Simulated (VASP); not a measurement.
# Rh, RPA pressure from two volumes: which settings are enough?

Rh, Fm-3m (no. 225), 1 atom in the cell. PBE, RPA total energies; PAW potentials Rh_GW (PBE set). VASP 6.6.1.

Wanted: pressure from correlation alone within 0.3 GPa.

Long-wave limit: left out; k mesh of the exchange step: 8 × 8 × 8; Volumes (share of the given one): 0.97, 1.03.

## k mesh of the correlation step

| k mesh of the correlation step | Pressure from correlation alone (GPa) | Time (s) |
|---|---|---|
| 2x2x2 | -5.44 | 188 |
| 3x3x3 | 15.12 | 196 |
| 4x4x4 | 13.14 | 201 |
| 6x6x6 | 13.99 | 282 |
| 8x8x8 | 13.63 | 503 |
| 10x10x10 (reference) | 13.92 | 1442 |

Chosen: 6x6x6, the loosest value from which every tighter one stays within the tolerance.

## The input

INCAR.step1:
```
SYSTEM = Rh
ISMEAR   = 0              ! smearing method
SIGMA    = 0.1            ! smearing width, eV
EDIFF    = 1E-8           ! SCF threshold, eV
PREC     = Accurate       ! precision mode
LASPH    = .True.         ! aspherical terms in the spheres
LREAL    = .False.        ! projectors in reciprocal space
LCHARG   = .False.        ! write CHGCAR
ENCUT    = 250            ! plane-wave cutoff, eV
GGA      = PE             ! functional
LWAVE    = .True.         ! write WAVECAR
ALGO     = Normal         ! electronic algorithm
KPAR     = 4             
```

INCAR.step2, as INCAR.step1 but for:
```
- LWAVE = .True.
- ALGO = Normal
+ ALGO = Eigenval
+ NELM = 1
+ LWAVE = .False.
+ PRECFOCK = Fast
+ LHFCALC = .True.
+ AEXX = 1.0
+ ALDAC = 0.0
+ AGGAC = 0.0
```

INCAR.step3, as INCAR.step2 but for:
```
- ALGO = Eigenval
- NELM = 1
- LHFCALC = .True.
- AEXX = 1.0
- ALDAC = 0.0
- AGGAC = 0.0
- KPAR = 4
+ ALGO = ACFDT
+ NOMEGA = 16
```

KPOINTS.step1:
```
k-points
0
Gamma
  8 8 8
```

KPOINTS.step3:
```
Automatic mesh
0
Gamma
  6 6 6
  0 0 0
```

POSCAR.step1:
```
Rh
1.0
    0.0000000000      1.8786784872      1.8786784872
    1.8786784872      0.0000000000      1.8786784872
    1.8786784872      1.8786784872      0.0000000000
Rh
1
Direct
    0.0000000000      0.0000000000      0.0000000000
```

POSCAR.step4:
```
Rh
1.0
    0.0000000000      1.9166418162      1.9166418162
    1.9166418162      0.0000000000      1.9166418162
    1.9166418162      1.9166418162      0.0000000000
Rh
1
Direct
    0.0000000000      0.0000000000      0.0000000000
```

Commands (each step's output is kept before the next begins):
```
cat potpaw_PBE.64/Rh_GW/POTCAR > POTCAR
cp INCAR.step1 INCAR
cp KPOINTS.step1 KPOINTS
cp POSCAR.step1 POSCAR
mpirun -np 4 vasp_std > vasp.out
cp INCAR.step2 INCAR
mpirun -np 4 vasp_std > vasp.out
rm WAVECAR CHG
cp INCAR.step3 INCAR
cp KPOINTS.step3 KPOINTS
mpirun -np 4 vasp_std > vasp.out
rm WAVECAR CHG
cp INCAR.step1 INCAR
cp KPOINTS.step1 KPOINTS
cp POSCAR.step4 POSCAR
mpirun -np 4 vasp_std > vasp.out
cp INCAR.step2 INCAR
mpirun -np 4 vasp_std > vasp.out
rm WAVECAR CHG
cp INCAR.step3 INCAR
cp KPOINTS.step3 KPOINTS
mpirun -np 4 vasp_std > vasp.out
```

The chosen input took VASP 6.6.1 282 s on 4 cores (Intel Xeon Platinum 8259CL @ 2.50GHz (Skylake/Cascade Lake)), a shared host.
